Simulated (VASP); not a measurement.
# LiPb (R-3m) in VASP: further runs, part 2 of 2

VASP 6.6.1. The steps go on from the part before.

### Step 3. Single point, r2SCAN (strain +0.025 along x and y, +0.025 along z)

File POSCAR:

```
LiPb
1.0
    2.5558377910      1.4756136366      2.1142367500
   -2.5558377910      1.4756136366      2.1142367500
    0.0000000000     -2.9512272733      2.1142367500
Li Pb
1 1
Direct
    0.5000000000      0.5000000000      0.5000000000
    0.0000000000      0.0000000000      0.0000000000
```

File INCAR.step1:

```
SYSTEM = LiPb
ALGO = Normal ; EDIFF = 1E-4
ENCUT = 520 ; GGA = PE
ISMEAR = 0 ; LASPH = .TRUE.
LCHARG = .FALSE. ; LREAL = .FALSE.
LWAVE = .TRUE. ; NBANDS = 16
NELM = 80 ; PREC = Accurate
SIGMA = 0.15
```

File INCAR.step2:

```
SYSTEM = LiPb
ALGO = Normal ; EDIFF = 1E-6
ENCUT = 520 ; ISIF = 2
ISMEAR = 0 ; ISTART = 1
LASPH = .TRUE. ; LCHARG = .FALSE.
LMIXTAU = .TRUE. ; LREAL = .FALSE.
LWAVE = .FALSE. ; METAGGA = R2SCAN
NBANDS = 16 ; NELM = 80
PREC = Accurate ; SIGMA = 0.15
```

File KPOINTS:

```
k-points
0
G
  12 12 12
  0 0 0
```

Potentials or basis: VASP PAW PBE potentials, release 64 (Li_sv, Pb_d).

Command:

```console
> cat potpaw_PBE.64/Li_sv/POTCAR potpaw_PBE.64/Pb_d/POTCAR > POTCAR
> cp INCAR.step1 INCAR
> mpirun -np 1 vasp_std > vasp.out
> cp INCAR.step2 INCAR
> mpirun -np 1 vasp_std > vasp.out
```

OUTCAR:

```text
SYSTEM = LiPb
   EDIFF = 1E-6
   ENCUT = 520
   ISIF = 2
   ISMEAR = 0
   ISTART = 1
   LASPH = .TRUE.
   LREAL = .FALSE.
   METAGGA = R2SCAN
   NELM = 80
   PREC = Accurate

 ion  position               nearest neighbor table
   1  0.500  0.500  0.500-   2 3.13   2 3.13   2 3.13   2 3.13   2 3.13   2 3.13   2 3.17   2 3.17

   2  0.000  0.000  0.000-   1 3.13   1 3.13   1 3.13   1 3.13   1 3.13   1 3.13   1 3.17   1 3.17

  LATTYP: Found a trigonal (rhomboedric) cell.
 ALAT       =     3.6303910882
 COS(alpha) =     0.0087350608

  Lattice vectors:

 A1 = (   2.5558377910,   1.4756136366,   2.1142367500)
 A2 = (  -2.5558377910,   1.4756136366,   2.1142367500)
 A3 = (   0.0000000000,  -2.9512272733,   2.1142367500)

Analysis of symmetry for initial positions (statically):
=====================================================================
 Subroutine PRICEL returns:
 Original cell was already a primitive cell.

 Routine SETGRP: Setting up the symmetry group for a
 trigonal (rhombohedral) supercell.

 Subroutine GETGRP returns: Found 12 space group operations
 (whereof 12 operations were pure point group operations)
 out of a pool of 12 trial point group operations.

The static configuration has the point symmetry D_3d.

Analysis of symmetry for dynamics (positions and initial velocities):
=====================================================================
 Subroutine PRICEL returns:
 Original cell was already a primitive cell.

 Routine SETGRP: Setting up the symmetry group for a
 trigonal (rhombohedral) supercell.

 Subroutine GETGRP returns: Found 12 space group operations
 (whereof 12 operations were pure point group operations)
 out of a pool of 12 trial point group operations.

The dynamic configuration has the point symmetry D_3d.

 Subroutine INISYM returns: Found 12 space group operations
 (whereof 12 operations are pure point group operations),
 and found     1 'primitive' translations

----------------------------------------------------------------------------------------

                                     Primitive cell

  volume of cell :      47.8422

  direct lattice vectors                    reciprocal lattice vectors
     2.555837791  1.475613637  2.114236750     0.195630568  0.112947361  0.157661309
    -2.555837791  1.475613637  2.114236750    -0.195630568  0.112947361  0.157661309
     0.000000000 -2.951227273  2.114236750     0.000000000 -0.225894723  0.157661309

  length of vectors
     3.630391088  3.630391088  3.630391088     0.275473255  0.275473255  0.275473255

  position of ions in fractional coordinates (direct lattice)
     0.500000000  0.500000000  0.500000000
     0.000000000  0.000000000  0.000000000

  ion indices of the primitive-cell ions
   primitive index   ion index
                 1           1
                 2           2

----------------------------------------------------------------------------------------

 KPOINTS: k-points

Automatic generation of k-mesh.
 Grid dimensions read from file:
 generate k-points for:   12   12   12

 Generating k-lattice:

  Cartesian coordinates                     Fractional coordinates (reciprocal lattice)
     0.016302547  0.009412280  0.013138442     0.083333333  0.000000000  0.000000000
    -0.016302547  0.009412280  0.013138442     0.000000000  0.083333333  0.000000000
     0.000000000 -0.018824560  0.013138442     0.000000000  0.000000000  0.083333333

  Length of vectors
     0.022956105  0.022956105  0.022956105

  Shift w.r.t. Gamma in fractional coordinates (k-lattice)
     0.000000000  0.000000000  0.000000000

 Subroutine IBZKPT returns following result:
 ===========================================

 Found    189 irreducible k-points:

 Following reciprocal coordinates:
            Coordinates               Weight
  0.000000  0.000000  0.000000      1.000000
  0.083333  0.000000  0.000000      6.000000
  0.166667  0.000000 -0.000000      6.000000
  0.250000 -0.000000  0.000000      6.000000
  0.333333  0.000000 -0.000000      6.000000
  0.416667  0.000000  0.000000      6.000000
[... 16 lines left out ...]
  0.500000  0.166667 -0.000000     12.000000
 -0.416667  0.166667  0.000000     12.000000
 [... further k-points ...]
   k-points           NKPTS =    189   k-points in BZ     NKDIM =    189   number of bands    NBANDS=     16
   number of dos      NEDOS =    301   number of ions     NIONS =      2
   total plane-waves  NPLWV =  21952
   dimension x,y,z NGX =    28 NGY =   28 NGZ =   28
   dimension x,y,z NGXF=    56 NGYF=   56 NGZF=   56
   ions per type =               1   1
   NGX,Y,Z   is equivalent  to a cutoff of  12.82, 12.82, 12.82 a.u.
   NGXF,Y,Z  is equivalent  to a cutoff of  25.64, 25.64, 25.64 a.u.
 SYSTEM =  LiPb
   PREC   = accura    normal or accurate (medium, high low for compatibility)
   ISTART =      1    job   : 0-new  1-cont  2-samecut
   ICHARG =      0    charge: 1-file 2-atom 10-const
   ISPIN  =      1    spin polarized calculation?
   LNONCOLLINEAR =      F non collinear calculations
   LSORBIT =      F    spin-orbit coupling
   LASPH  =      T    aspherical Exc in radial PAW
   ENCUT  =  520.0 eV  38.22 Ry    6.18 a.u.   6.75  6.75  6.75*2*pi/ulx,y,z
   NELM   =     80;   NELMIN=  2; NELMDL=  0     # of ELM steps
   EDIFF  = 0.1E-05   stopping-criterion for ELM
   LREAL  =      F    real-space projection
   EDIFFG = 0.1E-04   stopping-criterion for IOM
   NSW    =      0    number of steps for IOM
   IBRION =     -1    ionic relax: 0-MD 1-quasi-New 2-CG
   NFREE  =      0    steps in history (QN), initial steepest desc. (CG)
   ISIF   =      2    stress and relaxation
   ISYM   =      2    0-nonsym 1-usesym 2-fastsym
   POTIM  = 0.5000    time-step for ionic-motion
   TEBEG  =    0.0;   TEEND  =   0.0 temperature during run
   PSTRESS=    0.0 pullay stress
   NELECT =      17.0000    total number of electrons
   NUPDOWN=      -1.0000    fix difference up-down
   EMIN   =  10.00;   EMAX   =-10.00  energy-range for DOS
   EFERMI =   0.00;   METHOD = LEGACY
   ISMEAR =     0;   SIGMA  =   0.15  broadening in eV -4-tet -1-fermi 0-gaus
   EFERMI_NEDOS =   21; number of points for ismear=-14 and -15
   IALGO  =     38    algorithm
   IMIX   =      4    mixing-type and parameters
     AMIX     =   0.40;   BMIX     =  1.00
     AMIX_MAG =   1.60;   BMIX_MAG =  1.00
  volume/ion in A,a.u.               =      23.92       161.43
  Fermi-wavevector in a.u.,A,eV,Ry     =   1.159545  2.191222 18.293634  1.344544
  Thomas-Fermi vector in A             =   2.296136
   LORBIT       =      0    0 simple, 1 ext, 2 COOP (PROOUT), +10 PAW based schemes
   METAGGA = R2SCAN    functional components
   LHFCALC =     F    Hartree Fock is set to
   AEXX    =    0.0000 exact exchange contribution
   IVDW    =     0    specifies the selected vdW correction
   LEPSILON=     F    determine dielectric tensor
   LRPA    =     F    only Hartree local field effects (RPA)
 non-spin polarized calculation
 Gauss-broadening in eV      SIGMA  =   0.15
  energy-cutoff  :      520.00
  volume of cell :       47.84
 maximum number of plane-waves:      1328
   NGX = 13   NGY = 13   NGZ = 13

 number of electron      16.9999987 magnetization

 Free energy of the ion-electron system (eV)
  ---------------------------------------------------
  ext. energy  EPLUGINS =         0.00000000
  ---------------------------------------------------
  free energy    TOTEN  =       -59.29612230 eV

  energy without entropy =      -59.28706985  energy(sigma->0) =      -59.29159608

 E-fermi :   4.8593     XC(G=0):  -9.8355

 val. band max:        4.8475928235   @ k =   0.5000   0.2500   0.0000
 cond. band min:       4.8770485313   @ k =  -0.2500   0.3333   0.2500
 fundamental gap:      0.0294557078
 Fermi energy:         4.8592744917

 k-point     1 :       0.0000    0.0000    0.0000
  band No.  band energies     occupation
      1     -43.7220      2.00000
      2     -12.5686      2.00000
      3     -12.5686      2.00000
      4     -12.3608      2.00000
      5     -12.3608      2.00000
      6     -12.3595      2.00000
[... 8 lines left out ...]
     15      18.0667      0.00000
     16      18.0667      0.00000
[... 419 lines left out ...]
 k-point    24 :      -0.4167    0.1667    0.0000
  band No.  band energies     occupation
      1     -43.7210      2.00000
      2     -12.5243      2.00000
      3     -12.4442      2.00000
      4     -12.4206      2.00000
      5     -12.3714      2.00000
      6     -12.3682      2.00000
[... 8 lines left out ...]
     15      15.9713      0.00000
     16      17.2162      0.00000

 [... further k-points ...]

------------------------ aborting loop because EDIFF is reached ----------------------------------------

  FORCE on cell =-STRESS in cart. coord.  units (eV):
  Direction    XX          YY          ZZ          XY          YZ          ZX
  --------------------------------------------------------------------------------------
  -------------------------------------------------------------------------------------
  Total       -0.6691621     -0.6691621     -0.7739590      0.0000000      0.0000000      0.0000000
  in kB      -22.4094438    -22.4094438    -25.9189693      0.0000000      0.0000000      0.0000000
  external PRESSURE =     -23.5792856 kB  Pullay stress =       0.0000000 kB

 VOLUME and BASIS-vectors are now :
 -----------------------------------------------------------------------------
  energy-cutoff  :      520.00
  volume of cell :       47.84
      direct lattice vectors                 reciprocal lattice vectors
     2.555837791  1.475613637  2.114236750     0.195630568  0.112947361  0.157661309
    -2.555837791  1.475613637  2.114236750    -0.195630568  0.112947361  0.157661309
     0.000000000 -2.951227273  2.114236750     0.000000000 -0.225894723  0.157661309

 POSITION                                       TOTAL-FORCE (eV/Angst)
 -----------------------------------------------------------------------------------
      0.00000     -0.00000      3.17136         0.000000      0.000000     -0.000000
      0.00000      0.00000      0.00000        -0.000000      0.000000      0.000000
 -----------------------------------------------------------------------------------
    total drift:                               -0.000000     -0.000000      0.000000

  FREE ENERGIE OF THE ION-ELECTRON SYSTEM (eV)
  ---------------------------------------------------
  free  energy   TOTEN  =       -59.2961223030 eV

  energy  without entropy=      -59.2870698532  energy(sigma->0) =      -59.29159608
```

It took 8.6 min on 1 thread of Oxide Virtual Turin-like, shared host; peak memory 0.24 GiB.

What came out:

| Property | Result |
| --- | --- |
| Free energy | -59.2961 eV |
| Band gap on the k mesh | zero (an odd number of electrons rules out a gap without spin polarisation) |

Levels at points of the mesh, in eV from the Fermi level:
| k point | band 6 | band 7 | band 8 | band 9 | band 10 | band 11 | band 12 | band 13 |
| --- | --- | --- | --- | --- | --- | --- | --- | --- |
| (0.00, 0.00, 0.00) | -17.22 | -10.70 | 2.28 | 2.28 | 2.39 | 5.59 | 6.56 | 6.56 |
| (0.50, 0.00, 0.00) | -17.21 | -9.24 | -3.93 | 4.42 | 4.47 | 6.12 | 7.72 | 7.79 |
| (0.50, 0.50, 0.00) | -17.11 | -7.63 | -2.76 | -2.70 | 2.56 | 6.18 | 9.06 | 9.41 |
| (0.50, 0.50, 0.50) | -17.10 | -6.15 | -0.74 | -0.64 | -0.64 | 2.74 | 2.84 | 2.84 |

Caveat: the cell differs from its parent crystal (strain +0.025 along x and y, +0.025 along z); the cutoff is under 1.25 times the usual one of these potentials, so pressure, stress and relaxed cells hold a basis-set (Pulay) error; the PAW data sets were made with another functional, which shifts forces and pressure a little; spin-orbit coupling is left out, which moves the levels of the heavy elements.

### Step 4. Single point, r2SCAN (strain +0.025 along x and y, +0.050 along z)

File POSCAR:

```
LiPb
1.0
    2.5558377910      1.4756136366      2.1658035000
   -2.5558377910      1.4756136366      2.1658035000
    0.0000000000     -2.9512272733      2.1658035000
Li Pb
1 1
Direct
    0.5000000000      0.5000000000      0.5000000000
    0.0000000000      0.0000000000      0.0000000000
```

File INCAR.step1:

```
SYSTEM = LiPb
ALGO     = Normal         ! electronic algorithm
EDIFF    = 1E-4           ! SCF threshold, eV
ENCUT    = 520            ! plane-wave cutoff, eV
GGA      = PE             ! functional
ISMEAR   = 0              ! smearing method
LASPH    = .True.         ! aspherical terms in the spheres
LCHARG   = .False.        ! write CHGCAR
LREAL    = .False.        ! projectors in reciprocal space
LWAVE    = .True.         ! write WAVECAR
NBANDS   = 16             ! bands
NELM     = 80             ! most SCF steps
PREC     = Accurate       ! precision mode
SIGMA    = 0.15           ! smearing width, eV
```

File INCAR.step2:

```
SYSTEM = LiPb
ALGO     = Normal         ! electronic algorithm
EDIFF    = 1E-7           ! SCF threshold, eV
ENCUT    = 520            ! plane-wave cutoff, eV
ISIF     = 2              ! what is computed and relaxed
ISMEAR   = 0              ! smearing method
ISTART   = 1            
LASPH    = .True.         ! aspherical terms in the spheres
LCHARG   = .True.         ! write CHGCAR
LELF     = .True.         ! ELF
LMIXTAU  = .True.       
LREAL    = .False.        ! projectors in reciprocal space
LVHAR    = .True.       
LWAVE    = .False.        ! write WAVECAR
METAGGA  = R2SCAN         ! meta-GGA
NBANDS   = 16             ! bands
NELM     = 80             ! most SCF steps
PREC     = Accurate       ! precision mode
SIGMA    = 0.15           ! smearing width, eV
```

File KPOINTS:

```
k-points
0
Gamma
  12 12 12
  0 0 0
```

Command:

```console
> cat potpaw_PBE.64/Li_sv/POTCAR potpaw_PBE.64/Pb_d/POTCAR > POTCAR
> cp INCAR.step1 INCAR
> mpirun -np 1 vasp_std > vasp.out
> cp INCAR.step2 INCAR
> mpirun -np 1 vasp_std > vasp.out
```

Run time: 9.5 min. Hardware: 1 thread of Oxide Virtual Turin-like, shared host; peak memory 0.24 GiB.

The run converged. Its results:

* Free energy: -59.2741 eV
* Band gap on the k mesh: zero (an odd number of electrons rules out a gap without spin polarisation)

Levels at points of the mesh, in eV from the Fermi level:
| k point | band 5 | band 6 | band 7 | band 8 | band 9 | band 10 | band 11 | band 12 | band 13 | band 14 |
| --- | --- | --- | --- | --- | --- | --- | --- | --- | --- | --- |
| (0.00, 0.00, 0.00) | -17.21 | -17.20 | -10.57 | 2.20 | 2.20 | 2.50 | 5.39 | 6.51 | 6.51 | 12.46 |
| (0.50, 0.00, 0.00) | -17.22 | -17.20 | -9.16 | -3.82 | 4.26 | 4.43 | 5.96 | 7.56 | 7.80 | 8.65 |
| (0.50, 0.50, 0.00) | -17.26 | -17.10 | -7.63 | -2.72 | -2.55 | 2.55 | 5.95 | 8.85 | 9.39 | 9.49 |
| (0.50, 0.50, 0.50) | -17.10 | -17.10 | -6.23 | -0.82 | -0.54 | -0.54 | 2.66 | 2.91 | 2.91 | 6.82 |

Caveat: the cell differs from its parent crystal (strain +0.025 along x and y, +0.050 along z); the cutoff is under 1.25 times the usual one of these potentials, so pressure, stress and relaxed cells hold a basis-set (Pulay) error; the PAW data sets were made with another functional, which shifts forces and pressure a little; spin-orbit coupling is left out, which moves the levels of the heavy elements.

### Step 5. Summary

```csv
cell,gap on the mesh (eV)
"a = 3.512 Å, angles 90.5°, 2 atoms",none
"a = 3.630 Å, angles 89.5°, 2 atoms",none
"a = 3.661 Å, angles 88.6°, 2 atoms",none
```

Alike in all rows: task single point; level r2SCAN; potentials or basis VASP PAW PBE potentials, release 64 (Li_sv, Pb_d); no spin polarisation; k mesh 12 × 12 × 12; cutoff (eV) 520; smearing gaussian 0.15 eV.

Caveats: the cutoff is under 1.25 times the usual one of these potentials, so pressure, stress and relaxed cells hold a basis-set (Pulay) error; the PAW data sets were made with another functional, which shifts forces and pressure a little; spin-orbit coupling is left out, which moves the levels of the heavy elements.

Absolute energies hang on the potentials; compare differences alone.

The gap in the log of VASP goes by the Fermi energy; the results here count the filled bands.